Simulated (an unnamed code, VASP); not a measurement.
# NbN in two plane-wave programs

One calculation is typed for both programs; each brings its own data sets and cutoff. How far apart do they land? The cell is taken from a series of VASP runs on this material, whose earlier steps may have relaxed, scaled or displaced it; both programs get it as it stands.

Method: plane waves, with VASP 6.6.1 beside it; relaxation of cell and atoms at PBEsol with D3(BJ), in the unnamed code.

## 1. Set-up

It takes space group P6_3/mmc (No. 194, hexagonal). The conventional cell has a = 2.936 Å, b = 2.936 Å, c = 5.465 Å, α = 90.00°, β = 90.00°, γ = 120.00°. Nearest to Nb lie 6 N at 2.18 Å. Nearest to N lie 6 Nb at 2.18 Å. Farther neighbours and most contacts between anions are not listed.

Structure file:

```cif
data_structure
_symmetry_space_group_name_H-M 'P6_3/mmc'
_symmetry_Int_Tables_number 194
_cell_length_a 2.9355
_cell_length_b 2.9355
_cell_length_c 5.4650
_cell_angle_alpha 90.000
_cell_angle_beta 90.000
_cell_angle_gamma 120.000
_cell_volume 40.78
loop_
_atom_site_label
_atom_site_type_symbol
_atom_site_symmetry_multiplicity
_atom_site_Wyckoff_symbol
_atom_site_fract_x
_atom_site_fract_y
_atom_site_fract_z
_atom_site_occupancy
Nb1 Nb 2 c 0.66667 0.33333 0.75000 1
N1 N 2 a 0.00000 0.00000 0.50000 1
```

## 2. The unnamed code: relaxation of cell and atoms, PBEsol with D3(BJ)

The unnamed code runs on its default PAW (the set named soft_2) files.

The relaxed volume is the usual yardstick between codes: its relative difference is about their pressure difference at one cell divided by the bulk modulus.

input.yaml

```yaml
crystal:
  lattice:
    - [2.9355369439, 0.0, 0.0]
    - [-1.467768472, 2.5422495672, 0.0]
    - [0.0, 0.0, 5.4650035858]
  atoms:
    - { symbol: Nb, position: [0.6666666667, 0.3333333333, 0.75] }
    - { symbol: Nb, position: [0.3333333333, 0.6666666667, 0.25] }
    - { symbol: "N", position: [0.0, 0.0, 0.5] }
    - { symbol: "N", position: [0.0, 0.0, 0.0] }
hamiltonian:
  xc: pbesol
  pseudopotentials: { kind: paw }
  dispersion: d3bj
kpoints:
  mp_grid: { grid: [14, 14, 6] }
scf:
  occupations: { method: methfessel_paxton, width: 0.15 }
relax:
  f_tol: 0.01
  max_steps: 60
  cell: { stress_tol: 0.05 }
output:
  forces: true
  stress: true
```

The run is started by

```sh
$ dft run input.yaml --threads 4 --pin off --max-ram 9216MiB --backend cpu --events-out ev --progress --plain --runs-dir out
```

Numbers of over 12 decimals in the logs are rounded to 6 here.

The log of the run:

```text
Engine: dft, aarch64-unknown-linux-gnu
Pseudopotentials: kind: paw
Pseudopotential: Nb, paw, valence charge 13, recommended cutoff 420 eV (normal), Nb.paw
Pseudopotential: N, paw, valence charge 5, recommended cutoff 420 eV (normal), N.paw
Functional definition: PBEsol
  exchange = pbesol_x
  correlation = pbesol_c
Crystal: 4 atoms, lattice volume = 40.785 Å³
Basis set: ecut = 420 eV, 799 PW (Γ), exchange–correlation on 40×40×80 points (8 copies of the dense FFT grid, shifted against one another)
Bands: 22, of which v1, the nominal top of the filled ones, is band 18 counted from 1 (17 counted from 0)
Symmetry: 24 space group operations
Space group: P63/mmc (ITA 194), of the structure as read, at distance tolerance 3.4e-5 Å
k-points: 96 of 1176
Non-local potential: Nb, projectors of the file, l = 0: 3, l = 1: 2, l = 2: 2, l = 3: 1
Non-local potential: N, projectors of the file, l = 0: 2, l = 1: 2, l = 2: 1
PAW form: soft (Blöchl's): semilocal exchange-correlation on the pseudo side does not see the compensation charge
PAW frozen core: Nb, regenerated for the run's functional, and the local potential with it (the file was generated under x = pbe(κ = 0.804, μ = 0.219515), c = pbe(β = 0.066725))
PAW frozen core: N, regenerated for the run's functional, and the local potential with it (the file was generated under x = pbe(κ = 0.804, μ = 0.219515), c = pbe(β = 0.066725))
PAW one-centre angular grid: Nb, 590 points (default); XC on 64 Gauss nodes
PAW one-centre angular grid: N, 110 points (default); XC on 64 Gauss nodes
Initial density: superposition of atomic densities (neutral atoms: chi_scale 0, normalization atom), corrected by the library's trained network
Initial wavefunctions: pseudopotential atomic-orbital guess
Functional: x = pbesol(κ = 0.804, μ = 0.123457), c = pbesol(β = 0.046)
SCF iter   1: F=—  HF=-9755.085656 eV  |F-HF|=—  |Δ(HF+E_count)|=         —  Δρ=1.74e-2  dr2=1.01e-1  ethr=1.77e-3  ⟨swp⟩=5.0  Hψ=9119  notcnv=0
preconditioner: auto → Kerker (q_TF=auto, 2.672 Å⁻¹)  [metal: Δε(μ)=0.032 eV  Ē_g=18.648 eV  σ=0.150 eV  W_gap=0.18  n_scr=10 (ndim 8)  ℏωp=32.9 eV  f_vac=0.000  D(μ)=0.98/eV (n_scr^D=2)]
SCF iter   2: F=—  HF=-9755.065197 eV  |F-HF|=—  |Δ(HF+E_count)|=   2.05e-2  S|Δr|=    0.00e0  Δρ=7.00e-3  dr2=9.80e-3  ethr=2.80e-4  ⟨swp⟩=1.4  Hψ=3050  notcnv=0
SCF iter   3: F=—  HF=-9755.064054 eV  |F-HF|=—  |Δ(HF+E_count)|=   1.14e-3  S|Δr|=    0.00e0  Δρ=3.33e-3  dr2=2.71e-3  ethr=2.72e-5  ⟨swp⟩=1.0  Hψ=2112  notcnv=0
SCF iter   4: F=—  HF=-9755.063467 eV  |F-HF|=—  |Δ(HF+E_count)|=   5.87e-4  S|Δr|=    0.00e0  Δρ=3.96e-4  dr2=4.99e-5  ethr=7.54e-6  ⟨swp⟩=2.6  Hψ=3152  notcnv=0
SCF iter   5: F=—  HF=-9755.063463 eV  |F-HF|=—  |Δ(HF+E_count)|=   3.65e-6  S|Δr|=    0.00e0  Δρ=6.91e-5  dr2=1.40e-6  ethr=1.39e-7  ⟨swp⟩=2.6  Hψ=3290  notcnv=0
SCF iter   6: F=-9755.063463 eV  HF=-9755.063463 eV  |F-HF|=3.28e-8  |Δ(HF+E_count)|=   4.13e-8  S|Δr|=    0.00e0  Δρ=1.23e-5  dr2=5.62e-8  ethr=2.78e-10  ⟨swp⟩=5.0  Hψ=8055  notcnv=0
SCF 1 converged in 6 iterations: F = -9755.063463 eV  dr2 = 5.62e-8
  greatest PAW one-centre occupation: 0.998 electrons in one spin orbital (limit 2), on the Nb atom at site 1 (counted from 0), in its partial waves of l = 0
relax step   1: F+E_penalty+E_count = -9755.06346323 eV  Δ(F+E_penalty+E_count) = +0.000e0 eV  max|allowed force component| = 5.551e-17 eV/Å  Δτ_max = 0.0000 Å  P = +0.504 GPa  Ω = 40.785 Å³  (6 SCF iters, dr2 threshold 1.00e-7 eV, accepted)
[...]
relax step   2: F+E_penalty+E_count = -9755.06332600 eV  Δ(F+E_penalty+E_count) = +1.372e-4 eV  max|allowed force component| = 1.503e-16 eV/Å  Δτ_max = 0.0000 Å  P = -0.176 GPa  Ω = 40.861 Å³  energy of the carried Pulay correction = -2.091e-4 eV  (4 SCF iters, dr2 threshold 4.00e-7 eV, accepted)
[...]
relax step   3: F+E_penalty+E_count = -9755.06339013 eV  Δ(F+E_penalty+E_count) = -6.413e-5 eV  max|allowed force component| = 3.701e-17 eV/Å  Δτ_max = 0.0000 Å  P = -0.015 GPa  Ω = 40.843 Å³  energy of the carried Pulay correction = -1.594e-4 eV  (3 SCF iters, dr2 threshold 1.45e-7 eV, accepted)
[...]
relax step   4: F+E_penalty+E_count = -9755.06339805 eV  Δ(F+E_penalty+E_count) = -7.921e-6 eV  max|allowed force component| = 7.401e-17 eV/Å  Δτ_max = 0.0000 Å  P = +0.001 GPa  Ω = 40.841 Å³  energy of the carried Pulay correction = -1.545e-4 eV  (2 SCF iters, dr2 threshold 2.55e-8 eV, accepted)
[...]
relax step   5: F+E_penalty+E_count = -9755.06352566 eV  Δ(F+E_penalty+E_count) = -1.276e-4 eV  max|allowed force component| = 7.864e-17 eV/Å  Δτ_max = 0.0000 Å  P = +0.007 GPa  Ω = 40.841 Å³  stress off target by 7.66e-3 GPa  SCF on the basis re-selected at this cell (its energy is not comparable with the rows above)  (4 SCF iters)
basis re-selected at this cell: Δ(F+E_penalty+E_count) = -1.276e-4 eV, ΔP = +0.006 GPa vs the last step (what re-selecting the basis moved, of the pressure what is left beyond the Pulay correction that the steps carried, after the strain that the cell walked since its last selection, with what the two solves' SCF thresholds leave and, on support functions, any second-order correction that the steps lacked; it is no m [...]
SCF converged after 4 iterations
Stability not checked: this state was not tested for a lower state beside it, because cold or Methfessel-Paxton smearing, or corrected tetrahedra, fill the levels in a way that the test cannot read (fill_not_monotonic; see scf.lower_state_search)
Free energy (F): -9755.063526 eV
Harris-Foulkes:  -9755.063526 eV  (|F-HF|=0.00e0)
Internal energy: -9755.063112 eV  (E = F + TS)
E sigma→0 (E₀):  -9755.063422 eV
Entropy (-TS):   -0.000414 eV (-0.103 meV/atom)
Fermi energy:    20.991046 eV
--- Per-component energies (eV) ---
  E_band       = 3.329559
  E_kinetic    = 1061.790096
  E_local      = -1395.054958  (includes V_loc(G=0)·N_el)
  E_nonlocal   = 330.635822
  E_hartree    = 422.135150
  E_xc         = -473.014125
  E_vxc        = -583.777739  (∫ρ·V_xc dr)
  E_paw        = -6279.592087  (= ΣΔE_a)
  E_vpaw       = -254.534171  (= ΣTr[D̂ρ^β])
  E_aug_tail   = 0.000207  (compensation charges beyond the density's cutoff)
  E_ewald      = -3420.424484
  E_disp       = -1.972349  (pairwise vdW)
  E_core_change = 0.433616  (= ΣΔE_core)
  E_smearing   = -0.000414  (= −TS)
  E_closure    = 0.000000  (closes the sum)
  Σ components = -9755.063526   (vs F -9755.063526, Δ=0.00e0)
--- Forces (eV/Å), atoms counted from 1 ---
  atom   1  Nb     0.00000000    -0.00000000     0.00000000
  atom   2  Nb     0.00000000     0.00000000    -0.00000000
  atom   3  N      0.00000000    -0.00000000     0.00000000
  atom   4  N     -0.00000000    -0.00000000    -0.00000000
  max |Σ_I F_I| component: 1.85e-17 eV/Å
--- Stress (GPa, compression-positive) ---
        0.006761       0.000000       0.000000
        0.000000       0.006761       0.000000
        0.000000       0.000000       0.007659
  P = ⅓ Tr σ = 0.0071 GPa (0.071 kbar)
--- Relaxed structure (4 steps of the walk, 4 accepted, 1 SCFs on fresh bases) ---
  F+E_penalty+E_count = -9755.06352566 eV   max|allowed force component| = 7.864e-17 eV/Å   (the final SCF, on the basis selected at the relaxed cell)
  cell:  # Å, volume = 40.8410 Å³
    - [2.936805, 2.887997302351251e-11, 0.0]
    - [-1.468402, 2.543347, 0.0]
    - [0.0, 0.0, 5.467838]
  atoms:
    - { symbol: Nb, position: [0.666667, 0.333333, 0.750000] }
    - { symbol: Nb, position: [0.333333, 0.666667, 0.25] }
    - { symbol: N, position: [0, 0, 0.5] }
    - { symbol: N, position: [0, 0, 0] }
```

It took 4.9 s on 4 threads of Arm Neoverse V2, shared host; peak memory 0.38 GiB; 17 s of CPU time.

## 3. VASP: relaxation of cell and atoms, PBEsol with D3(BJ)

The same cell, functional, mesh and smearing now go to VASP, with its own data sets and cutoff.

Lines of VASP's logs that name or quote its potential files are left out.

INCAR

```
SYSTEM = NbN
PREC = Accurate
ENCUT = 520
EDIFF = 1E-06
NELM = 100
ISMEAR = 1
SIGMA = 0.15
LREAL = .FALSE.
ALGO = Normal
GGA = PS
IVDW = 12
NBANDS = 24
LORBIT = 11
LWAVE = .FALSE.
LCHARG = .FALSE.
KPAR = 4
IBRION = 2
NSW = 50
ISIF = 3
EDIFFG = -0.004
```

POSCAR

```
NbN
1.0
    2.9355369439      0.0000000000      0.0000000000
   -1.4677684720      2.5422495672      0.0000000000
    0.0000000000      0.0000000000      5.4650035858
Nb N
2 2
Direct
    0.6666666667      0.3333333333      0.7500000000
    0.3333333333      0.6666666667      0.2500000000
    0.0000000000      0.0000000000      0.5000000000
    0.0000000000      0.0000000000      0.0000000000
```

KPOINTS

```
Automatic mesh
0
Gamma
14 14 6
0 0 0
```

The projector-augmented-wave data sets are Nb_sv and N (PBE family, release 64).

The run is started by

```sh
$ mpirun -np 4 vasp_std
```

The log of the run:

```text
[banner, memory and clock lines left out]
running    4 mpi-ranks, on    1 nodes
 distrk:  each k-point on    1 cores,    4 groups
 distr:  one band on    1 cores,    1 groups

 POSCAR found type information on POSCAR NbN
 POSCAR found :  2 types and       4 ions
|                                                                             |
|               ----> ADVICE to this user running VASP <----                  |
|                                                                             |
|     You enforced a specific xc type in the INCAR file but a different       |
|     [... a line on the potential file left out ...]
|     I HOPE YOU KNOW WHAT YOU ARE DOING!                                     |
|                                                                             |

 LDA part: xc-table for (Slater+PW92), standard interpolation
 POSCAR, INCAR and KPOINTS ok, starting setup
 FFT: planning ... GRIDC
 FFT: planning ... GRID_SOFT
 FFT: planning ... GRID
 WAVECAR not read
 entering main loop
       N       E                     dE             d eps       ncg     rms          rms(c)
DAV:   1     0.409160757995E+03    0.40916E+03   -0.20332E+04  4608   0.161E+03
DAV:   2    -0.148017496378E+02   -0.42396E+03   -0.41314E+03  5464   0.612E+02
DAV:   3    -0.485821551716E+02   -0.33780E+02   -0.33090E+02  8320   0.135E+02
DAV:   4    -0.502764465572E+02   -0.16943E+01   -0.16910E+01  6888   0.262E+01
DAV:   5    -0.503476791416E+02   -0.71233E-01   -0.71207E-01  7736   0.533E+00    0.185E+01
DAV:   6    -0.445104407699E+02    0.58372E+01   -0.32819E+01  6976   0.388E+01    0.630E+00
DAV:   7    -0.444091508527E+02    0.10129E+00   -0.24625E+00  7880   0.107E+01    0.410E+00
DAV:   8    -0.443922849167E+02    0.16866E-01   -0.30859E-01  6568   0.370E+00    0.970E-01
DAV:   9    -0.443888127044E+02    0.34722E-02   -0.65912E-02  8464   0.196E+00    0.487E-01
DAV:  10    -0.443888683913E+02   -0.55687E-04   -0.79617E-03  6664   0.866E-01    0.157E-01
DAV:  11    -0.443887948461E+02    0.73545E-04   -0.86094E-04  6480   0.277E-01    0.500E-02
DAV:  12    -0.443887922000E+02    0.26462E-05   -0.28900E-05  7424   0.510E-02    0.295E-02
DAV:  13    -0.443887916135E+02    0.58646E-06   -0.87246E-06  6648   0.372E-02
   1 F= -.46363336E+02 E0= -.46363210E+02  d E =-.463633E+02
[...]
2 F= -.46363296E+02 E0= -.46363165E+02  d E =0.401800E-04
[...]
3 F= -.46363332E+02 E0= -.46363204E+02  d E =0.386659E-05
[...]
4 F= -.46363334E+02 E0= -.46363207E+02  d E =0.169229E-05
[...]
5 F= -.46363335E+02 E0= -.46363208E+02  d E =0.950891E-06
 curvature:  -0.10 expect dE=-0.139E-05 dE for cont linesearch -0.139E-05
 ZBRENT: bisectioning
 opt :   0.0392  next Energy=   -46.363336 (dE= 0.218E-06)
 bond charge predicted
       N       E                     dE             d eps       ncg     rms          rms(c)
DAV:   1    -0.443888659877E+02    0.75071E-04   -0.77181E-06  5048   0.351E-02    0.433E-03
DAV:   2    -0.443888657004E+02    0.28724E-06   -0.70596E-07  2992   0.108E-02
   6 F= -.46363336E+02 E0= -.46363209E+02  d E =0.472356E-06
 curvature:  -0.05 expect dE=-0.231E-06 dE for cont linesearch -0.231E-06
 trial: gam= 0.00000 g(F)=  0.238E-47 g(S)=  0.427E-05 ort =-0.103E-04 (trialstep = 0.808E+00)
 search vector abs. value=  0.427E-05
 reached required accuracy - stopping structural energy minimisation
```

From OUTCAR (step 3):

```text
ion  position               nearest neighbor table
   1  0.667  0.333  0.750-   3 2.18   4 2.18   3 2.18   4 2.18   3 2.18   4 2.18
   2  0.333  0.667  0.250-   3 2.18   4 2.18   3 2.18   4 2.18   3 2.18   4 2.18
   3  0.000  0.000  0.500-   1 2.18   2 2.18   1 2.18   2 2.18   1 2.18   2 2.18
   4  0.000  0.000  0.000-   1 2.18   2 2.18   1 2.18   2 2.18   1 2.18   2 2.18

  LATTYP: Found a hexagonal cell.
 ALAT       =     2.9355369439
 C/A-ratio  =     1.8616708596

 Subroutine GETGRP returns: Found 24 space group operations
 (whereof 12 operations were pure point group operations)

The static configuration has the point symmetry D_3d.
 The point group associated with its full space group is D_6h.

 Found     96 irreducible k-points:

   k-points           NKPTS =     96   k-points in BZ     NKDIM =     96   number of bands    NBANDS=     24

   dimension x,y,z NGX =    24 NGY =   24 NGZ =   42
   dimension x,y,z NGXF=    48 NGYF=   48 NGZF=   84

   ENCUT  =  520.0 eV  38.22 Ry    6.18 a.u.   5.46  5.46 10.16*2*pi/ulx,y,z

   NELECT =      36.0000    total number of electrons

 k-points in reciprocal lattice and weights: Automatic mesh
   0.00000000  0.00000000  0.00000000       0.001
   0.07142857  0.00000000  0.00000000       0.005
   0.14285714  0.00000000  0.00000000       0.005
   0.21428571 -0.00000000  0.00000000       0.005
   0.28571429  0.00000000  0.00000000       0.005
   0.35714286 -0.00000000  0.00000000       0.005
   0.42857143 -0.00000000  0.00000000       0.005
   0.50000000  0.00000000  0.00000000       0.003
   0.07142857  0.07142857  0.00000000       0.005
[...]
0.28571429  0.28571429  0.50000000       0.005
   0.35714286  0.28571429  0.50000000       0.005

 Edisp (eV)   -1.97439

 average (electrostatic) potential at core
       1 -75.1973       2 -75.1973       3 -55.9532       4 -55.9532

 E-fermi :  14.1634

 k-point     1 :       0.0000    0.0000    0.0000
  band No.  band energies     occupation
    ...
     15       9.8407      2.00000
     16      11.0881      2.00000
     17      11.3119      2.00000
     18      12.9846      2.00000
     19      12.9846      2.00000
     20      14.3981     -0.04945
     21      14.3981     -0.04945
     22      14.8073     -0.00000
     23      16.7885     -0.00000
     24      17.8439      0.00000

 k-point     2 :       0.0714    0.0000    0.0000
  band No.  band energies     occupation
    ...
     15       9.6753      2.00000
     16      11.0641      2.00000
     17      11.2628      2.00000
     18      12.5029      2.00000
     19      13.1488      2.00000
     20      14.5922     -0.00040
     21      14.8772     -0.00000
     22      15.2908     -0.00000
     23      17.1476     -0.00000
     24      17.6724      0.00000

 k-point     3 :       0.1429    0.0000    0.0000
  band No.  band energies     occupation
    ...
     15       9.2482      2.00000
     16      10.7620      2.00000
     17      11.4902      2.00000
     18      11.9704      2.00000
     19      13.6314      2.00001
     20      15.0437     -0.00000
     21      15.9112     -0.00000
     22      16.0211     -0.00000
     23      17.1059     -0.00000
     24      17.7355      0.00000

 Edisp (eV)   -1.97447

  Total      -0.01090    -0.01090    -0.01081     0.00000     0.00000     0.00000
  in kB      -0.42819    -0.42819    -0.42446     0.00000     0.00000     0.00000
  external pressure =       -0.43 kB  Pullay stress =        0.00 kB

  energy-cutoff  :      520.00
  volume of cell :       40.79
      direct lattice vectors                 reciprocal lattice vectors
     2.935573227 -0.000000000  0.000000000     0.340648971  0.196673775  0.000000000
    -1.467786614  2.542280990 -0.000000000     0.000000000  0.393347551  0.000000000
     0.000000000  0.000000000  5.465071831     0.000000000  0.000000000  0.182980212

 POSITION                                       TOTAL-FORCE (eV/Angst)
 -----------------------------------------------------------------------------------
      1.46779      0.84743      4.09880        -0.000000      0.000000      0.000000
     -0.00000      1.69485      1.36627         0.000000      0.000000      0.000000
      0.00000      0.00000      2.73254         0.000000      0.000000      0.000000
      0.00000      0.00000     -0.00000         0.000000      0.000000      0.000000
 -----------------------------------------------------------------------------------
    total drift:                                0.000000     -0.000000      0.000000

  FREE ENERGIE OF THE ION-ELECTRON SYSTEM (eV)
  ---------------------------------------------------
  free  energy   TOTEN  =       -46.3633356285 eV

  energy  without entropy=      -46.3629544668  energy(sigma->0) =      -46.36320857

 reached required accuracy - stopping structural energy minimisation

 total charge
# of ion       s       p       d       tot
------------------------------------------
    1        2.161   6.078   2.494  10.734
    2        2.161   6.078   2.494  10.734
    3        1.230   2.530   0.000   3.760
    4        1.230   2.530   0.000   3.760
--------------------------------------------------
tot          6.783  17.216   4.988  28.987

[... 3 further parts left out ...]
```

CONTCAR:

```
NbN
   1.00000000000000
     2.9355732273341770   -0.0000000000000007    0.0000000000000000
    -1.4677866137170898    2.5422809895757355   -0.0000000000000000
     0.0000000000000000    0.0000000000000000    5.4650718309032111
  Nb              N
     2     2
Direct
     0.6666666667000030    0.3333333332999970    0.7500000000000000
     0.3333333332999970    0.6666666667000030    0.2500000000000000
     0.0000000000000000    0.0000000000000000    0.5000000000000000
     0.0000000000000000    0.0000000000000000    0.0000000000000000
```

## 4. Differences

Known differences besides the potentials themselves: both relaxations stop at a tolerance, which leaves soft axes loose, and VASP keeps its plane-wave basis; the cutoff is 420 eV in the unnamed code and 520 eV in VASP; the unnamed code makes its cores anew for this functional, VASP keeps those of its PBE data sets; VASP leaves aspherical gradient terms in its spheres out (LASPH is not set), the unnamed code keeps them; the unnamed code adds a Pulay correction to the stress that steers its cell, VASP none. Total energies have different zeros and are not compared.

Compared:

| quantity | unnamed code | VASP | difference |
| --- | --- | --- | --- |
| volume (Å³) | 40.84 | 40.79 | +0.13 % |
| edge a after relaxation, in the typed setting (Å) | 2.937 | 2.936 | +0.04 % |
| edge c after relaxation, in the typed setting (Å) | 5.468 | 5.465 | +0.05 % |

The walks stopped with 0.01 GPa left in the unnamed code and -0.04 GPa in VASP; each walk ends within a tolerance, so the volume difference is uncertain by about these residues over the bulk modulus, most in soft cells.

## 5. Outcome

| Property | Result |
| --- | --- |
| difference in volume (relaxation of cell and atoms, PBEsol with D3(BJ)) | 0.13 % |

What this shows: The difference in volume is 0.13 % (relaxation of cell and atoms, PBEsol with D3(BJ)), within the 1.2 % picked in this series as the mark of a large difference, as far as the stopping tolerances let one tell. Such differences can come from data sets, numerical settings and the points named under the comparisons, not from the functional's error against experiment.

[Lines on the potential files, build, host, timing and source positions are cut from VASP's logs without a mark.]

[Logs are printed without paths, hosts, clocks, repeated set-up lines and the standing remarks that a program may print on its own settings, such as how far it seeks lower states.]

[Hosts, paths, dates, database ids (printed as entryN), source tags and the programs' standing remarks are cut or masked in the printed files.]
